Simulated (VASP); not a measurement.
**Electronic screening in TiO2 (Rutile)**

Aim: the electronic dielectric tensor of TiO2 (Rutile) by several methods and functionals. The cell is of the rutile type, one of the forms listed for this formula. The start is a cell from a database of measured crystal structures.

Method: LDA, no spin polarisation; plane waves and PAW (Ti_sv, O), in VASP 6.6.1.

**1. The structure**

Symmetry: P4_2/mnm, No. 136, tetragonal system. Conventional cell: a = 4.592 Å, b = 4.592 Å, c = 2.957 Å, α = 90.00°, β = 90.00°, γ = 90.00°. Ti has 6 O at 1.95 to 1.98 Å nearest. Nearest to O lie 3 Ti at 1.95 to 1.98 Å. Farther neighbours and most contacts between anions are not listed.

**2. Ground state**

Linear response needs an insulator, so the gap is checked first.

INCAR

```
SYSTEM = TiO2
PREC = Accurate
ENCUT = 520
EDIFF = 1E-07
NELM = 100
ISMEAR = 0
SIGMA = 0.01
LREAL = .FALSE.
ALGO = Normal
GGA = CA
NBANDS = 30
LASPH = .TRUE.
LORBIT = 11
LWAVE = .FALSE.
LCHARG = .FALSE.
KPAR = 4
```

POSCAR

```
TiO2
1.0
    4.5922000000      0.0000000000      0.0000000000
    0.0000000000      4.5922000000      0.0000000000
    0.0000000000      0.0000000000      2.9574000000
Ti O
2 4
Direct
    0.5000000000      0.5000000000      0.5000000000
    0.0000000000      0.0000000000      0.0000000000
    0.8049600000      0.1950400000      0.5000000000
    0.6950400000      0.6950400000      0.0000000000
    0.1950400000      0.8049600000      0.5000000000
    0.3049600000      0.3049600000      0.0000000000
```

KPOINTS

```
Automatic mesh
0
Gamma
7 7 10
0 0 0
```

The projector-augmented-wave data sets are Ti_sv and O (PBE family, release 64).

On the command line:

```
$ mpirun -np 4 vasp_std
```

Output:

```text
[banner, memory and clock lines left out]
running    4 mpi-ranks, on    1 nodes
 distrk:  each k-point on    1 cores,    4 groups
 distr:  one band on    1 cores,    1 groups

 POSCAR found type information on POSCAR TiO
 POSCAR found :  2 types and       6 ions
|                                                                             |
|               ----> ADVICE to this user running VASP <----                  |
|                                                                             |
|     You enforced a specific xc type in the INCAR file but a different       |
|     [... a line on the potential file left out ...]
|     I HOPE YOU KNOW WHAT YOU ARE DOING!                                     |
|                                                                             |

 LDA part: xc-table for (Slater(with rela. corr.)+CA(PZ))
 , standard interpolation
 POSCAR, INCAR and KPOINTS ok, starting setup
 FFT: planning ... GRIDC
 FFT: planning ... GRID_SOFT
 FFT: planning ... GRID
 WAVECAR not read
 entering main loop
       N       E                     dE             d eps       ncg     rms          rms(c)
DAV:   1     0.654919480134E+03    0.65492E+03   -0.24736E+04  3608   0.189E+03
DAV:   2     0.332220951574E+02   -0.62170E+03   -0.59090E+03  3876   0.551E+02
DAV:   3    -0.707606733076E+02   -0.10398E+03   -0.10195E+03  5458   0.202E+02
DAV:   4    -0.753908120228E+02   -0.46301E+01   -0.46240E+01  4894   0.431E+01
DAV:   5    -0.755848409256E+02   -0.19403E+00   -0.19397E+00  4930   0.752E+00    0.316E+01
DAV:   6    -0.596735128766E+02    0.15911E+02   -0.98024E+01  4460   0.968E+01    0.120E+01
DAV:   7    -0.592211922800E+02    0.45232E+00   -0.15538E+01  4318   0.329E+01    0.855E+00
DAV:   8    -0.591244689005E+02    0.96723E-01   -0.41708E+00  4264   0.204E+01    0.456E+00
DAV:   9    -0.588984023727E+02    0.22607E+00   -0.14279E+00  4240   0.116E+01    0.115E+00
DAV:  10    -0.589073405805E+02   -0.89382E-02   -0.11400E-01  4530   0.264E+00    0.471E-01
DAV:  11    -0.589036969366E+02    0.36436E-02   -0.15231E-02  4410   0.859E-01    0.785E-02
DAV:  12    -0.589038768042E+02   -0.17987E-03   -0.13577E-03  4254   0.395E-01    0.160E-01
DAV:  13    -0.589036540744E+02    0.22273E-03   -0.77878E-04  4464   0.273E-01    0.273E-02
DAV:  14    -0.589036535031E+02    0.57131E-06   -0.39891E-05  4488   0.501E-02    0.102E-02
DAV:  15    -0.589036540375E+02   -0.53439E-06   -0.47394E-06  4832   0.138E-02    0.359E-03
DAV:  16    -0.589036539659E+02    0.71519E-07   -0.66742E-07  3446   0.507E-03
   1 F= -.58903654E+02 E0= -.58903654E+02  d E =-.159205E-16
```

It took 13 s on 4 MPI ranks of Intel Xeon 6975P-C (Granite Rapids), shared host; peak memory 0.82 GiB; 40 s of CPU time.

Lines that name or quote the potential files are left out of all logs, and their timing lines are given in words.

Parts of OUTCAR (step 2):

```text
ion  position               nearest neighbor table
   1  0.500  0.500  0.500-   4 1.95   6 1.95   4 1.95   6 1.95   5 1.98   3 1.98
   2  0.000  0.000  0.000-   3 1.95   5 1.95   3 1.95   5 1.95   4 1.98   6 1.98
   3  0.805  0.195  0.500-   2 1.95   2 1.95   1 1.98
   4  0.695  0.695  0.000-   1 1.95   1 1.95   2 1.98
   5  0.195  0.805  0.500-   2 1.95   2 1.95   1 1.98
   6  0.305  0.305  0.000-   1 1.95   1 1.95   2 1.98

  LATTYP: Found a simple tetragonal cell.
 ALAT       =     4.5922000000
 C/A-ratio  =     0.6440050520

 Subroutine GETGRP returns: Found 16 space group operations
 (whereof  8 operations were pure point group operations)

The static configuration has the point symmetry D_2h.
 The point group associated with its full space group is D_4h.

 Found     60 irreducible k-points:

   k-points           NKPTS =     60   k-points in BZ     NKDIM =     60   number of bands    NBANDS=     30

   dimension x,y,z NGX =    36 NGY =   36 NGZ =   24
   dimension x,y,z NGXF=    72 NGYF=   72 NGZF=   48

   ENCUT  =  520.0 eV  38.22 Ry    6.18 a.u.   8.54  8.54  5.50*2*pi/ulx,y,z

   NELECT =      48.0000    total number of electrons

 k-points in reciprocal lattice and weights: Automatic mesh
   0.00000000  0.00000000  0.00000000       0.002
   0.14285714  0.00000000  0.00000000       0.008
   0.28571429  0.00000000  0.00000000       0.008
   0.42857143  0.00000000  0.00000000       0.008
   0.14285714  0.14285714  0.00000000       0.008
   0.28571429  0.14285714  0.00000000       0.016
   0.42857143  0.14285714  0.00000000       0.016
   0.28571429  0.28571429  0.00000000       0.008
   0.42857143  0.28571429  0.00000000       0.016
[...]
0.42857143  0.28571429  0.50000000       0.016
   0.42857143  0.42857143  0.50000000       0.008

 average (electrostatic) potential at core
       1 -75.8585       2 -75.8585       3 -69.2325       4 -69.2325       5 -69.2325
       6 -69.2325

 E-fermi :   4.5477

 k-point     1 :       0.0000    0.0000    0.0000
  band No.  band energies     occupation
    ...
     20       2.4971      2.00000
     21       3.7939      2.00000
     22       4.0452      2.00000
     23       4.0452      2.00000
     24       4.4954      2.00000
     25       6.2745      0.00000
     26       6.5705      0.00000
     27       6.8240      0.00000
     28       6.9131      0.00000
     29       6.9131      0.00000
    ...

 k-point     2 :       0.1429    0.0000    0.0000
  band No.  band energies     occupation
    ...
     20       2.5054      2.00000
     21       3.6562      2.00000
     22       3.6636      2.00000
     23       3.8683      2.00000
     24       4.4235      2.00000
     25       6.3930      0.00000
     26       6.7233      0.00000
     27       6.9798      0.00000
     28       6.9968      0.00000
     29       7.0332      0.00000
    ...

 k-point     3 :       0.2857    0.0000    0.0000
  band No.  band energies     occupation
    ...
     20       2.5585      2.00000
     21       2.7989      2.00000
     22       3.3346      2.00000
     23       3.6234      2.00000
     24       4.1892      2.00000
     25       6.6451      0.00000
     26       6.9437      0.00000
     27       7.2009      0.00000
     28       7.2795      0.00000
     29       7.3417      0.00000
    ...

  Total       -2.2685193     -2.2685193     -3.3146246      0.0000000      0.0000000      0.0000000
  in kB      -58.2775661    -58.2775661    -85.1516900      0.0000000      0.0000000      0.0000000
  external PRESSURE =     -67.2356074 kB  Pullay stress =       0.0000000 kB

  energy-cutoff  :      520.00
  volume of cell :       62.37
      direct lattice vectors                 reciprocal lattice vectors
     4.592200000  0.000000000  0.000000000     0.217760550  0.000000000  0.000000000
     0.000000000  4.592200000  0.000000000     0.000000000  0.217760550  0.000000000
     0.000000000  0.000000000  2.957400000     0.000000000  0.000000000  0.338134848

 POSITION                                       TOTAL-FORCE (eV/Angst)
 -----------------------------------------------------------------------------------
      2.29610      2.29610      1.47870        -0.000000      0.000000      0.000000
      0.00000      0.00000      0.00000        -0.000000      0.000000      0.000000
      3.69654      0.89566      1.47870        -0.002787      0.002787      0.000000
      3.19176      3.19176      0.00000         0.002787      0.002787      0.000000
      0.89566      3.69654      1.47870         0.002787     -0.002787      0.000000
      1.40044      1.40044      0.00000        -0.002787     -0.002787     -0.000000
 -----------------------------------------------------------------------------------
    total drift:                                0.000000      0.000000     -0.000000

  FREE ENERGIE OF THE ION-ELECTRON SYSTEM (eV)
  ---------------------------------------------------
  free  energy   TOTEN  =       -58.9036539659 eV

  energy  without entropy=      -58.9036539659  energy(sigma->0) =      -58.90365397

 total charge
# of ion       s       p       d       tot
------------------------------------------
    1        2.226   6.309   1.748  10.283
    2        2.226   6.309   1.748  10.283
    3        1.559   3.473   0.000   5.033
    4        1.559   3.473   0.000   5.033
    5        1.559   3.473   0.000   5.033
    6        1.559   3.473   0.000   5.033
--------------------------------------------------
tot         10.689  26.512   3.496  40.697

[... 3 further parts left out ...]
```

The gap is read on the k-mesh alone, so it is an upper bound where the band edges lie off the mesh. The PAW data sets were made with PBE, though LDA sets exist; this is a small mismatch.

Numbers from this step:

```
free energy (TOTEN)            : -58.9037 eV
Fermi energy                   : 4.548 eV
pressure                       : -6.724 GPa
gap on the k-mesh              : 1.779 eV
least direct gap on the k-mesh : 1.779 eV
```

The cell has a gap of 1.78 eV on this mesh and a pressure of -6.7 GPa, which holds the misfit of the given cell and coordinates with this functional, and any error of cutoff, mesh and data sets.

(Continued in part 2 of 4.)

[Lines on the potential files, build, host, timing and source positions are cut from VASP's logs without a mark.]

[Logs are printed without paths, hosts, clocks, repeated set-up lines and the standing remarks that a program may print on its own settings, such as how far it seeks lower states.]

[Hosts, paths, dates, database ids (printed as entryN), source tags and the programs' standing remarks are cut or masked in the printed files.]
